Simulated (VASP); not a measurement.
# A VASP study of PbS (Galena) (r2SCAN + rVV10): structure first, properties next, part 5 of 6

How well does r2SCAN + rVV10 reproduce what experiment finds for PbS (Galena)? The cell is relaxed first, and properties follow on it. The start is a cell from a database of measured crystal structures.

VASP 6.6.1; r2SCAN with rVV10; plane waves and PAW (Pb_d, S).

So far, gap on the k-mesh (eV): step 2 (full relaxation (r2SCAN + rVV10)) 1.12; step 5 (total and projected DOS (r2SCAN + rVV10)) 0.599; step 6 (volume scan with r2SCAN + rVV10) 0.999; step 7 (volume scan with r2SCAN + rVV10 (run 2)) 1.04.

The database entry behind the starting cell differs from later determinations by our own check (about 0.1 % short), so it need not match the best structure at ambient conditions.

## (10) Volume scan with r2SCAN + rVV10 (run 5)

File INCAR:

```
SYSTEM = PbS
PREC = Accurate
ENCUT = 400
EDIFF = 1E-06
NELM = 100
ISMEAR = 0
SIGMA = 0.05
LREAL = .FALSE.
ALGO = Normal
METAGGA = R2SCAN
LUSE_VDW = .TRUE.
IVDW_NL = 2
BPARAM = 11.95
CPARAM = 0.0093
LASPH = .TRUE.
NBANDS = 16
LORBIT = 11
LWAVE = .FALSE.
LCHARG = .FALSE.
KPAR = 2
ISIF = 2
```

File POSCAR:

```
PbS
1.0
    0.0000000000      2.9916192602      2.9916192602
    2.9916192602      0.0000000000      2.9916192602
    2.9916192602      2.9916192602      0.0000000000
Pb S
1 1
Direct
    0.0000000000      0.0000000000      0.0000000000
    0.5000000000      0.5000000000      0.5000000000
```

File KPOINTS:

```
Automatic mesh
0
Gamma
7 7 7
0 0 0
```

The projector-augmented-wave data sets are Pb_d and S (PBE family, release 64).

The run is started by

```bash
> mpirun -np 2 vasp_std
```

The program printed:

```text
[... set-up lines as in an earlier step ...]
 entering main loop
       N       E                     dE             d eps       ncg     rms          rms(c)
Total rVV10 correction in eV:      0.4818155    21.8498791
Total rVV10 correction in eV:      0.4818155    21.8498791
DAV:   1     0.902445493720E+02    0.90245E+02   -0.85556E+03   640   0.111E+03
DAV:   2    -0.590902757737E+02   -0.14933E+03   -0.14526E+03   712   0.303E+02
DAV:   3    -0.699615940693E+02   -0.10871E+02   -0.10833E+02   848   0.882E+01
DAV:   4    -0.701961162587E+02   -0.23452E+00   -0.23447E+00   808   0.155E+01
DAV:   5    -0.702036146709E+02   -0.74984E-02   -0.74982E-02   928   0.237E+00    0.450E+00
Total rVV10 correction in eV:      0.4925263    21.8498784
Total rVV10 correction in eV:      0.4925263    21.8498784
DAV:   6    -0.650944177821E+02    0.51092E+01   -0.22973E+00   800   0.264E+01    0.364E+00
Total rVV10 correction in eV:      0.5007350    21.8498784
Total rVV10 correction in eV:      0.5007350    21.8498784
DAV:   7    -0.650877328835E+02    0.66849E-02   -0.28765E-01   800   0.447E+00    0.229E+00
[...]
Total rVV10 correction in eV:      0.5074435    21.8498784
Total rVV10 correction in eV:      0.5074435    21.8498784
DAV:  11    -0.651040460611E+02   -0.15262E-03   -0.27125E-04   736   0.124E-01    0.505E-02
Total rVV10 correction in eV:      0.5076438    21.8498784
Total rVV10 correction in eV:      0.5076438    21.8498784
DAV:  12    -0.651040174982E+02    0.28563E-04   -0.13335E-04   832   0.182E-01    0.179E-02
Total rVV10 correction in eV:      0.5076676    21.8498784
Total rVV10 correction in eV:      0.5076676    21.8498784
DAV:  13    -0.651040190997E+02   -0.16015E-05   -0.46830E-06   792   0.170E-02    0.514E-03
Total rVV10 correction in eV:      0.5076388    21.8498784
Total rVV10 correction in eV:      0.5076388    21.8498784
DAV:  14    -0.651040178957E+02    0.12039E-05   -0.32765E-06   696   0.273E-02    0.119E-03
Total rVV10 correction in eV:      0.5076384    21.8498784
Total rVV10 correction in eV:      0.5076384    21.8498784
DAV:  15    -0.651040178561E+02    0.39631E-07   -0.10527E-07   440   0.331E-03
Total rVV10 correction in eV:      0.5076401    21.8498784
Total rVV10 correction in eV:      0.5076401    21.8498784
Total rVV10 correction in eV:      0.5076396    21.8498784
Total rVV10 correction in eV:      0.5076396    21.8498784
   1 F= -.65104018E+02 E0= -.65104018E+02  d E =-.263353E-12
```

The job ended after 70 s (2 MPI ranks of AMD EPYC 7R43, shared host; peak memory 0.45 GiB; 2.2 min of CPU time).

Parts of OUTCAR (step 10):

```text
  Total       -0.3807845     -0.3807845     -0.3807845     -0.0000000     -0.0000000      0.0000000
  in kB      -11.3930730    -11.3930730    -11.3930730     -0.0000000     -0.0000000      0.0000000
  external PRESSURE =     -11.3930730 kB  Pullay stress =       0.0000000 kB

 POSITION                                       TOTAL-FORCE (eV/Angst)
 -----------------------------------------------------------------------------------
      0.00000      0.00000      0.00000         0.000000      0.000000      0.000000
      2.99162      2.99162      2.99162        -0.000000      0.000000     -0.000000
 -----------------------------------------------------------------------------------
    total drift:                                0.000000      0.000000      0.000000

  FREE ENERGIE OF THE ION-ELECTRON SYSTEM (eV)
  ---------------------------------------------------
  free  energy   TOTEN  =       -65.1040178561 eV

  energy  without entropy=      -65.1040178561  energy(sigma->0) =      -65.10401786

[... 1 part as in an earlier step ...]

[... 2 further parts left out ...]
[key lines of the parts left out:]
E-fermi :   5.3467
```

The pressure falls from 0.01 to -1.14 GPa.

The run ends at a pressure of -1.14 GPa.

## (11) Volume scan with r2SCAN + rVV10 (run 6)

INCAR is that of step 10.

File POSCAR:

```
PbS
1.0
    0.0000000000      3.0110459036      3.0110459036
    3.0110459036      0.0000000000      3.0110459036
    3.0110459036      3.0110459036      0.0000000000
Pb S
1 1
Direct
    0.0000000000      0.0000000000      0.0000000000
    0.5000000000      0.5000000000      0.5000000000
```

KPOINTS is that of step 10.

The run is started by

```bash
> mpirun -np 2 vasp_std
```

The program printed:

```text
[... set-up lines as in an earlier step ...]
 entering main loop
       N       E                     dE             d eps       ncg     rms          rms(c)
Total rVV10 correction in eV:      0.4874884    21.8498792
Total rVV10 correction in eV:      0.4874884    21.8498792
DAV:   1     0.929255648470E+02    0.92926E+02   -0.85368E+03   640   0.110E+03
DAV:   2    -0.597518979809E+02   -0.15268E+03   -0.14758E+03   728   0.305E+02
DAV:   3    -0.699791144405E+02   -0.10227E+02   -0.10194E+02   840   0.861E+01
DAV:   4    -0.701992914406E+02   -0.22018E+00   -0.22012E+00   824   0.153E+01
DAV:   5    -0.702104903867E+02   -0.11199E-01   -0.11199E-01   928   0.293E+00    0.434E+00
Total rVV10 correction in eV:      0.4982773    21.8498790
Total rVV10 correction in eV:      0.4982773    21.8498790
DAV:   6    -0.650810698106E+02    0.51294E+01   -0.23501E+00   800   0.264E+01    0.358E+00
Total rVV10 correction in eV:      0.5062486    21.8498790
Total rVV10 correction in eV:      0.5062486    21.8498790
DAV:   7    -0.650761413936E+02    0.49284E-02   -0.28945E-01   792   0.446E+00    0.226E+00
[...]
Total rVV10 correction in eV:      0.5128589    21.8498790
Total rVV10 correction in eV:      0.5128589    21.8498790
DAV:  11    -0.650935854513E+02   -0.16428E-03   -0.29137E-04   776   0.129E-01    0.543E-02
Total rVV10 correction in eV:      0.5130669    21.8498790
Total rVV10 correction in eV:      0.5130669    21.8498790
DAV:  12    -0.650935547057E+02    0.30746E-04   -0.14693E-04   848   0.191E-01    0.189E-02
Total rVV10 correction in eV:      0.5130908    21.8498790
Total rVV10 correction in eV:      0.5130908    21.8498790
DAV:  13    -0.650935563770E+02   -0.16713E-05   -0.48166E-06   808   0.170E-02    0.587E-03
Total rVV10 correction in eV:      0.5130614    21.8498790
Total rVV10 correction in eV:      0.5130614    21.8498790
DAV:  14    -0.650935551407E+02    0.12363E-05   -0.36787E-06   744   0.286E-02    0.136E-03
Total rVV10 correction in eV:      0.5130615    21.8498790
Total rVV10 correction in eV:      0.5130615    21.8498790
DAV:  15    -0.650935551042E+02    0.36413E-07   -0.78892E-08   480   0.334E-03
Total rVV10 correction in eV:      0.5130620    21.8498790
Total rVV10 correction in eV:      0.5130620    21.8498790
Total rVV10 correction in eV:      0.5130621    21.8498790
Total rVV10 correction in eV:      0.5130621    21.8498790
   1 F= -.65093555E+02 E0= -.65093555E+02  d E =-.714970E-16
```

Run time: 81 s. Hardware: 2 MPI ranks; peak memory 0.44 GiB; 2.5 min of CPU time.

Parts of OUTCAR (step 11):

```text
  Total       -0.7399972     -0.7399972     -0.7399972      0.0000000      0.0000000      0.0000000
  in kB      -21.7149363    -21.7149363    -21.7149363      0.0000000      0.0000000      0.0000000
  external PRESSURE =     -21.7149363 kB  Pullay stress =       0.0000000 kB

 POSITION                                       TOTAL-FORCE (eV/Angst)
 -----------------------------------------------------------------------------------
      0.00000      0.00000      0.00000        -0.000000     -0.000000     -0.000000
      3.01105      3.01105      3.01105         0.000000      0.000000      0.000000
 -----------------------------------------------------------------------------------
    total drift:                                0.000000      0.000000      0.000000

  FREE ENERGIE OF THE ION-ELECTRON SYSTEM (eV)
  ---------------------------------------------------
  free  energy   TOTEN  =       -65.0935551042 eV

  energy  without entropy=      -65.0935551042  energy(sigma->0) =      -65.09355510

[... 1 part as in an earlier step ...]

[... 2 further parts left out ...]
[key lines of the parts left out:]
E-fermi :   5.1309
```

The pressure falls from -1.14 to -2.17 GPa.

The run ends at a pressure of -2.17 GPa.

## (12) Volume scan with r2SCAN + rVV10 (run 7)

A prediction first. A parabola through the 6 pressures of evenly scaled cells so far, P = 0.01 -60.6 t +129 t² GPa with t = ln(V/V₁) and V₁ the volume at scale 1, gives -3.08 GPa at t = +0.0583.

INCAR is that of step 11.

File POSCAR:

```
PbS
1.0
    0.0000000000      3.0302250570      3.0302250570
    3.0302250570      0.0000000000      3.0302250570
    3.0302250570      3.0302250570      0.0000000000
Pb S
1 1
Direct
    0.0000000000      0.0000000000      0.0000000000
    0.5000000000      0.5000000000      0.5000000000
```

KPOINTS is that of step 11.

The run is started by

```bash
> mpirun -np 2 vasp_std
```

The program printed:

```text
[... set-up lines as in an earlier step ...]
 entering main loop
       N       E                     dE             d eps       ncg     rms          rms(c)
Total rVV10 correction in eV:      0.4930487    21.8498792
Total rVV10 correction in eV:      0.4930487    21.8498792
DAV:   1     0.880777154397E+02    0.88078E+02   -0.85089E+03   640   0.107E+03
DAV:   2    -0.594274641830E+02   -0.14751E+03   -0.14305E+03   680   0.299E+02
DAV:   3    -0.699823764151E+02   -0.10555E+02   -0.10466E+02   832   0.864E+01
DAV:   4    -0.702033687216E+02   -0.22099E+00   -0.22095E+00   816   0.154E+01
DAV:   5    -0.702113675688E+02   -0.79988E-02   -0.79987E-02   968   0.241E+00    0.420E+00
Total rVV10 correction in eV:      0.5039141    21.8498798
Total rVV10 correction in eV:      0.5039141    21.8498798
DAV:   6    -0.650613096878E+02    0.51501E+01   -0.24045E+00   832   0.263E+01    0.353E+00
Total rVV10 correction in eV:      0.5116627    21.8498798
Total rVV10 correction in eV:      0.5116627    21.8498798
DAV:   7    -0.650581095500E+02    0.32001E-02   -0.29134E-01   808   0.446E+00    0.222E+00
[...]
Total rVV10 correction in eV:      0.5181378    21.8498798
Total rVV10 correction in eV:      0.5181378    21.8498798
DAV:  11    -0.650766502166E+02   -0.17675E-03   -0.31451E-04   752   0.133E-01    0.583E-02
Total rVV10 correction in eV:      0.5183521    21.8498798
Total rVV10 correction in eV:      0.5183521    21.8498798
DAV:  12    -0.650766171666E+02    0.33050E-04   -0.15889E-04   848   0.196E-01    0.191E-02
Total rVV10 correction in eV:      0.5183763    21.8498798
Total rVV10 correction in eV:      0.5183763    21.8498798
DAV:  13    -0.650766189054E+02   -0.17388E-05   -0.49971E-06   792   0.176E-02    0.646E-03
Total rVV10 correction in eV:      0.5183480    21.8498798
Total rVV10 correction in eV:      0.5183480    21.8498798
DAV:  14    -0.650766176469E+02    0.12585E-05   -0.37063E-06   760   0.286E-02    0.172E-03
Total rVV10 correction in eV:      0.5183475    21.8498798
Total rVV10 correction in eV:      0.5183475    21.8498798
DAV:  15    -0.650766175899E+02    0.57047E-07   -0.92398E-08   496   0.312E-03
Total rVV10 correction in eV:      0.5183482    21.8498798
Total rVV10 correction in eV:      0.5183482    21.8498798
Total rVV10 correction in eV:      0.5183482    21.8498798
Total rVV10 correction in eV:      0.5183482    21.8498798
   1 F= -.65076618E+02 E0= -.65076618E+02  d E =-.165777E-11
```

Run time: 71 s. Hardware: 2 MPI ranks; peak memory 0.44 GiB; 2.2 min of CPU time.

Parts of OUTCAR (step 12):

```text
  Total       -1.0783940     -1.0783940     -1.0783940     -0.0000000      0.0000000     -0.0000000
  in kB      -31.0479835    -31.0479835    -31.0479835     -0.0000000      0.0000000     -0.0000000
  external PRESSURE =     -31.0479835 kB  Pullay stress =       0.0000000 kB

 POSITION                                       TOTAL-FORCE (eV/Angst)
 -----------------------------------------------------------------------------------
      0.00000      0.00000      0.00000        -0.000000     -0.000000     -0.000000
      3.03023      3.03023      3.03023         0.000000      0.000000      0.000000
 -----------------------------------------------------------------------------------
    total drift:                                0.000000      0.000000      0.000000

  FREE ENERGIE OF THE ION-ELECTRON SYSTEM (eV)
  ---------------------------------------------------
  free  energy   TOTEN  =       -65.0766175899 eV

  energy  without entropy=      -65.0766175899  energy(sigma->0) =      -65.07661759

[... 1 part as in an earlier step ...]

[... 2 further parts left out ...]
[key lines of the parts left out:]
E-fermi :   4.8346
```

The pressure falls from -2.17 to -3.10 GPa. The parabola predicted -3.08 GPa, +0.02 GPa off.

## (13) Side by side

Times are for 2 MPI ranks of AMD EPYC 7R43, shared host. The series side by side:

```csv
no.,volume scale,energy above the lowest point (meV/atom),pressure (GPa),gap on the k-mesh (eV),time,memory (GiB)
1,0.94,20.57,4.248,0.9986,57 s,0.44
2,0.96,8.98,2.693,1.037,61 s,0.44
3,0.98,2.27,1.280,1.077,70 s,0.44
4,1,0,0.008533,1.117,67 s,0.45
5,1.02,1.65,-1.139,1.156,70 s,0.45
6,1.04,6.88,-2.171,1.193,81 s,0.44
7,1.06,15.35,-3.105,1.229,71 s,0.44
```

## (14) Fit for r2SCAN + rVV10

This step: Birch-Murnaghan fit, r2SCAN with rVV10; plane waves and PAW (VASP 6.6.1).

Derived from the runs above.

This step gave:

```
pressure derivative of the bulk modulus : 4.226
r.m.s. error of the fit                 : 7.30e-6 eV/atom
minimum inside the sampled range        : yes
bulk modulus                            : 60.11 GPa
equilibrium volume of the fit           : 26.28 Å³/atom
```

The energy above the fitted minimum by volume:

```csv
volume (Å³/atom),energy above the fitted minimum (eV/atom)
24.67,0.0206
25.20,0.00900
25.72,0.00229
26.25,2.2e-5
26.77,0.00167
27.30,0.00691
27.82,0.0154
```

The fitted volume lies +0.12 % from the relaxed one. At a finite cutoff and mesh the minimum of the energy and the zero of the stress don't quite coincide, and the relaxation stops at a threshold.

(Continued in part 6 of 6.)

[Lines on the potential files, build, host, timing and source positions are cut from VASP's logs without a mark.]

[Logs are printed without paths, hosts, clocks, repeated set-up lines and the standing remarks that a program may print on its own settings, such as how far it seeks lower states.]

[Hosts, paths, dates, database ids (printed as entryN), source tags and the programs' standing remarks are cut or masked in the printed files.]

[A measured line is paired with the nearest computed mode of its activity, which favours agreement.]

[In band tables of VASP the shares of atoms and orbitals are scaled to a sum of 1 inside the atoms' spheres.]
